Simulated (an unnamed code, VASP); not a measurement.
# WS2: VASP beside the unnamed code, part 2 of 2

Aim: how closely do two programs agree when they are given the same cell, functional and k mesh? The structure shown is the start of the unnamed-code relaxation below; VASP solves that cell, so the two are compared at the walk's first step.

VASP 6.6.1 and the unnamed code.

So far. Step 4 (Differences): The forces differ by 11 meV/Å r.m.s., which is 14.2 % of the r.m.s. force of 0.079 eV/Å (both taken over all components). Where the cell holds vacuum, a pressure given here is an average over it and none of the material.

## 6. VASP: single point, PBE, start cell

Level of this step: PBE, no spin polarisation; plane waves and PAW (S, W) (VASP).

The same cell, functional, mesh and smearing now go to VASP, with its own data sets.

Contents of INCAR:

```
SYSTEM = WS2
PREC = Accurate
ENCUT = 520
EDIFF = 1E-06
NELM = 120
ISMEAR = -1
SIGMA = 0.02
LREAL = .FALSE.
ALGO = Normal
GGA = PE
NBANDS = 15
LASPH = .TRUE.
LORBIT = 11
LWAVE = .FALSE.
LCHARG = .FALSE.
ISIF = 2
GGA_COMPAT = .FALSE.
EFERMI = MIDGAP
KPAR = 2
```

Contents of POSCAR:

```
WS2
1.0
    3.1531990000      0.0000000000      0.0000000000
   -1.5766000000      2.7307510000      0.0000000000
    0.0000000000      0.0000000000     19.1423650000
S W
2 1
Direct
    0.6666668171      0.3333332113      0.5820788079
    0.6666668171      0.3333332113      0.4179211921
    0.3333335001      0.6666667887      0.5000000261
```

Contents of KPOINTS:

```
Automatic mesh
0
Gamma
12 12 1
0 0 0
```

Potentials, in the order of the species: S and W (PBE family, release 64).

The run is started by

```sh
$ mpirun -np 2 vasp_std
```

Numbers of over 12 decimals in the logs are rounded to 6 here.

Output:

```text
[banner, memory and clock lines left out]
running    2 mpi-ranks, on    1 nodes
[...]
LDA part: xc-table for (Slater+PW92), standard interpolation
 POSCAR, INCAR and KPOINTS ok, starting setup
[...]
entering main loop
       N       E                     dE             d eps       ncg     rms          rms(c)
DAV:   1     0.126526339557E+03    0.12653E+03   -0.63585E+03   570   0.904E+02
DAV:   2    -0.102099849208E+02   -0.13674E+03   -0.12546E+03   893   0.185E+02
DAV:   3    -0.248128785227E+02   -0.14603E+02   -0.14423E+02   794   0.693E+01
DAV:   4    -0.251369146097E+02   -0.32404E+00   -0.32243E+00   712   0.121E+01
[...]
DAV:  20    -0.237144831836E+02   -0.12656E-04   -0.84012E-07   585   0.248E-03    0.102E-03
DAV:  21    -0.237144848758E+02   -0.16922E-05   -0.60430E-08   558   0.105E-03    0.196E-04
DAV:  22    -0.237144857568E+02   -0.88099E-06   -0.39346E-08   530   0.544E-04
   1 F= -.23714486E+02 E0= -.23714486E+02  d E =-.344241E-22
```

Hardware: 2 MPI ranks of Intel Xeon Platinum 8559C (Emerald Rapids), shared host.

OUTCAR, selected parts (step 6):

```text
  Total        1.1015462      1.1015467      0.5661741     -0.0000002     -0.0000000      0.0000000
  in kB       10.7074049     10.7074093      5.5034050     -0.0000020     -0.0000000      0.0000000
  external PRESSURE =       8.9727397 kB  Pullay stress =       0.0000000 kB

 POSITION                                       TOTAL-FORCE (eV/Angst)
 -----------------------------------------------------------------------------------
      1.57660      0.91025     11.14236         0.000000      0.000000      0.188526
      1.57660      0.91025      8.00000         0.000000     -0.000000     -0.188526
      0.00000      1.82050      9.57118        -0.000000      0.000000      0.000000
 -----------------------------------------------------------------------------------
    total drift:                               -0.000711      0.000354     -0.000141

  FREE ENERGIE OF THE ION-ELECTRON SYSTEM (eV)
  ---------------------------------------------------
  free  energy   TOTEN  =       -23.7144857568 eV

  energy  without entropy=      -23.7144857568  energy(sigma->0) =      -23.71448576

[... 2 parts as in an earlier step ...]

[... 1 further part left out ...]
[key lines of the parts left out:]
E-fermi :  -1.0178
```

## 7. Comparison

What differs besides the data sets and the points named for the pairs above, as far as they apply: the data sets hold 26 valence electrons in the unnamed code (on its default PAW (the set named soft_2) files) and 18 in VASP. Total energies have different zeros and are not compared.

Forces (eV/Å; atoms numbered as in POSCAR):

```csv
atom,"unnamed code x, y, z","VASP x, y, z"
S1,"0.000, 0.000, 0.244","0.000, 0.000, 0.189"
S2,"0.000, 0.000, -0.244","0.000, 0.000, -0.189"
W3,"0.000, 0.000, 0.000","0.000, 0.000, 0.000"
```

The forces differ by 26 meV/Å r.m.s., which is 29.4 % of the r.m.s. force of 0.089 eV/Å (both taken over all components). Where the cell holds vacuum, a pressure given here is an average over it and none of the material.

## 8. The unnamed code: relaxation, LDA

The two programs are compared at the cell with which this relaxation starts, whose forces are those of its first step.

The structure compared here is the start of the unnamed-code relaxation; VASP solves that cell, so the two are compared at the walk's first step.

Contents of input.yaml:

```yaml
crystal:
  lattice:
    - [3.153199436, 0.0, 0.0]
    - [-1.576599718, 2.730750814, 0.0]
    - [0.0, 0.0, 19.142365]
  atoms:
    - { symbol: S, position: [0.666666667, 0.333333333, 0.582078808] }
    - { symbol: W, position: [0.333333333, 0.666666667, 0.5] }
    - { symbol: S, position: [0.666666667, 0.333333333, 0.417921192] }
kpoints:
  mp_grid: { grid: [12, 12, 1] }
scf:
  occupations: { method: fermi_dirac, width: 0.02 }
  n_extra_bands: 8
hamiltonian:
  xc: lda
  pseudopotentials: { kind: paw }
output:
  forces: true
  write_potential: true
  volumetric_format: []
relax:
  f_tol: 0.01
  max_steps: 40
  cell: { fix: [c, alpha, beta] }
```

The run is started by

```sh
$ dft run input.yaml --threads 4 --pin off --max-ram 8192MiB --backend cpu --events-out ev --progress --plain --runs-dir out
```

Output:

```text
[...]
Crystal: 3 atoms, lattice volume = 164.827 Å³
Basis set: ecut = 420 eV, 3195 PW (Γ)
Bands: 21, of which v1, the nominal top of the filled ones, is band 13 counted from 1 (12 counted from 0)
Symmetry: 12 space group operations
[...]
k-points: 19 of 144 (time reversal used)
[...]
--- Relaxed structure (4 steps of the walk, 4 accepted, 1 SCFs on fresh bases) ---
[...]
cell:  # Å, volume = 161.9146 Å³
    - [3.125215, 0, 0.0]
    - [-1.562607, 2.706515, 0.0]
    - [0.0, 0.0, 19.142365]
  atoms:
    - { symbol: S, position: [0.666667, 0.333333, 0.581537] }
    - { symbol: W, position: [0.333333, 0.666667, 0.500000] }
    - { symbol: S, position: [0.666667, 0.333333, 0.418463] }
[key lines of the parts left out:]
SCF converged after 5 iterations
Free energy (F): -11871.583334 eV
Fermi energy:    0.545630 eV
P = ⅓ Tr σ = -0.0054 GPa (-0.054 kbar)
```

The job ended after 5.4 s (4 threads of Intel Xeon at 2.80GHz (Skylake/Cascade Lake), shared host; peak memory 0.51 GiB).

## 9. VASP: single point, LDA, start cell

The same cell, functional (in two slightly different forms), mesh and smearing now go to VASP, with its own data sets.

INCAR: that of step 6 with these lines changed.

```diff
@@ -9,3 +9,3 @@
 ALGO = Normal
-GGA = PE
+GGA = CA
 NBANDS = 15
```

POSCAR is that of step 6.

KPOINTS is that of step 6.

The projector-augmented-wave data sets are S and W (LDA family, release 64).

The run is started by

```sh
$ mpirun -np 2 vasp_std
```

Output:

```text
[banner, memory and clock lines left out]
running    2 mpi-ranks, on    1 nodes
[...]
LDA part: xc-table for (Slater(with rela. corr.)+CA(PZ))
 , standard interpolation
 POSCAR, INCAR and KPOINTS ok, starting setup
[...]
entering main loop
       N       E                     dE             d eps       ncg     rms          rms(c)
DAV:   1     0.123433879052E+03    0.12343E+03   -0.63685E+03   570   0.903E+02
DAV:   2    -0.135144762930E+02   -0.13695E+03   -0.12714E+03   926   0.180E+02
DAV:   3    -0.273488133396E+02   -0.13834E+02   -0.13670E+02   794   0.666E+01
DAV:   4    -0.276315293831E+02   -0.28272E+00   -0.28173E+00   698   0.115E+01
[...]
DAV:  20    -0.262176230571E+02   -0.93147E-05   -0.44882E-07   569   0.183E-03    0.273E-04
DAV:  21    -0.262176256072E+02   -0.25502E-05   -0.10026E-07   572   0.113E-03    0.593E-04
DAV:  22    -0.262176263938E+02   -0.78656E-06   -0.34231E-08   544   0.600E-04
   1 F= -.26217626E+02 E0= -.26217626E+02  d E =-.399525E-22
```

OUTCAR, selected parts (step 9):

```text
  Total       -1.4643578     -1.4643584     -1.3875727      0.0000003      0.0000000      0.0000000
  in kB      -14.2340571    -14.2340630    -13.4876803      0.0000026      0.0000000      0.0000000
  external PRESSURE =     -13.9852668 kB  Pullay stress =       0.0000000 kB

 POSITION                                       TOTAL-FORCE (eV/Angst)
 -----------------------------------------------------------------------------------
      1.57660      0.91025     11.14236        -0.000000      0.000000     -0.433471
      1.57660      0.91025      8.00000        -0.000000      0.000000      0.433471
      0.00000      1.82050      9.57118         0.000000      0.000000      0.000000
 -----------------------------------------------------------------------------------
    total drift:                               -0.000713      0.000353     -0.000142

  FREE ENERGIE OF THE ION-ELECTRON SYSTEM (eV)
  ---------------------------------------------------
  free  energy   TOTEN  =       -26.2176263938 eV

  energy  without entropy=      -26.2176263938  energy(sigma->0) =      -26.21762639

[... 2 parts as in an earlier step ...]

[... 1 further part left out ...]
[key lines of the parts left out:]
E-fermi :  -1.2500
```

## 10. Differences

What differs besides the data sets and the points named for the pairs above, as far as they apply: the two LDA forms differ slightly; the data sets hold 26 valence electrons in the unnamed code (on its default PAW (the set named soft_2) files) and 18 in VASP; VASP's log shows a relativistic correction to its local exchange, the unnamed code's none. Total energies have different zeros and are not compared.

Forces (eV/Å; atoms numbered as in POSCAR):

```
atom       unnamed x, y, z          VASP x, y, z
  S1  0.000, 0.000, -0.423  0.000, 0.000, -0.433
  S2   0.000, 0.000, 0.423   0.000, 0.000, 0.433
  W3   0.000, 0.000, 0.000   0.000, 0.000, 0.000
```

The forces differ by 5.1 meV/Å r.m.s., which is 2.5 % of the r.m.s. force of 0.204 eV/Å (both taken over all components). Where the cell holds vacuum, a pressure given here is an average over it and none of the material.

## 11. Outcome

```yaml
r_m_s_force_difference_single_point_pbesol_start_cell: 11 meV/Å
r_m_s_force_difference_single_point_pbe_start_cell: 26 meV/Å
r_m_s_force_difference_single_point_lda_start_cell: 2.5 % of the r.m.s. force
```

In words: The r.m.s. force difference is 26 meV/Å (single point, PBE, start cell), beyond the 12 meV/Å picked in this series as the mark of a large difference. The data sets hold unlike numbers of valence electrons (26 in the unnamed code and 18 in VASP), so part of the differences may come from the potentials. What causes the difference of the single point, PBE, start cell pair stays open here. 7 further pairs of this series are not shown here. How closely two codes agree says nothing of how well the functional describes the real material.

[Lines on the potential files, build, host, timing and source positions are cut from VASP's logs without a mark.]

[Logs are printed without paths, hosts, clocks, repeated set-up lines and the standing remarks that a program may print on its own settings, such as how far it seeks lower states.]

[Hosts, paths, dates, database ids (printed as entryN), source tags and the programs' standing remarks are cut or masked in the printed files.]

[VASP runs that did not converge can be left out without a line of their own.]
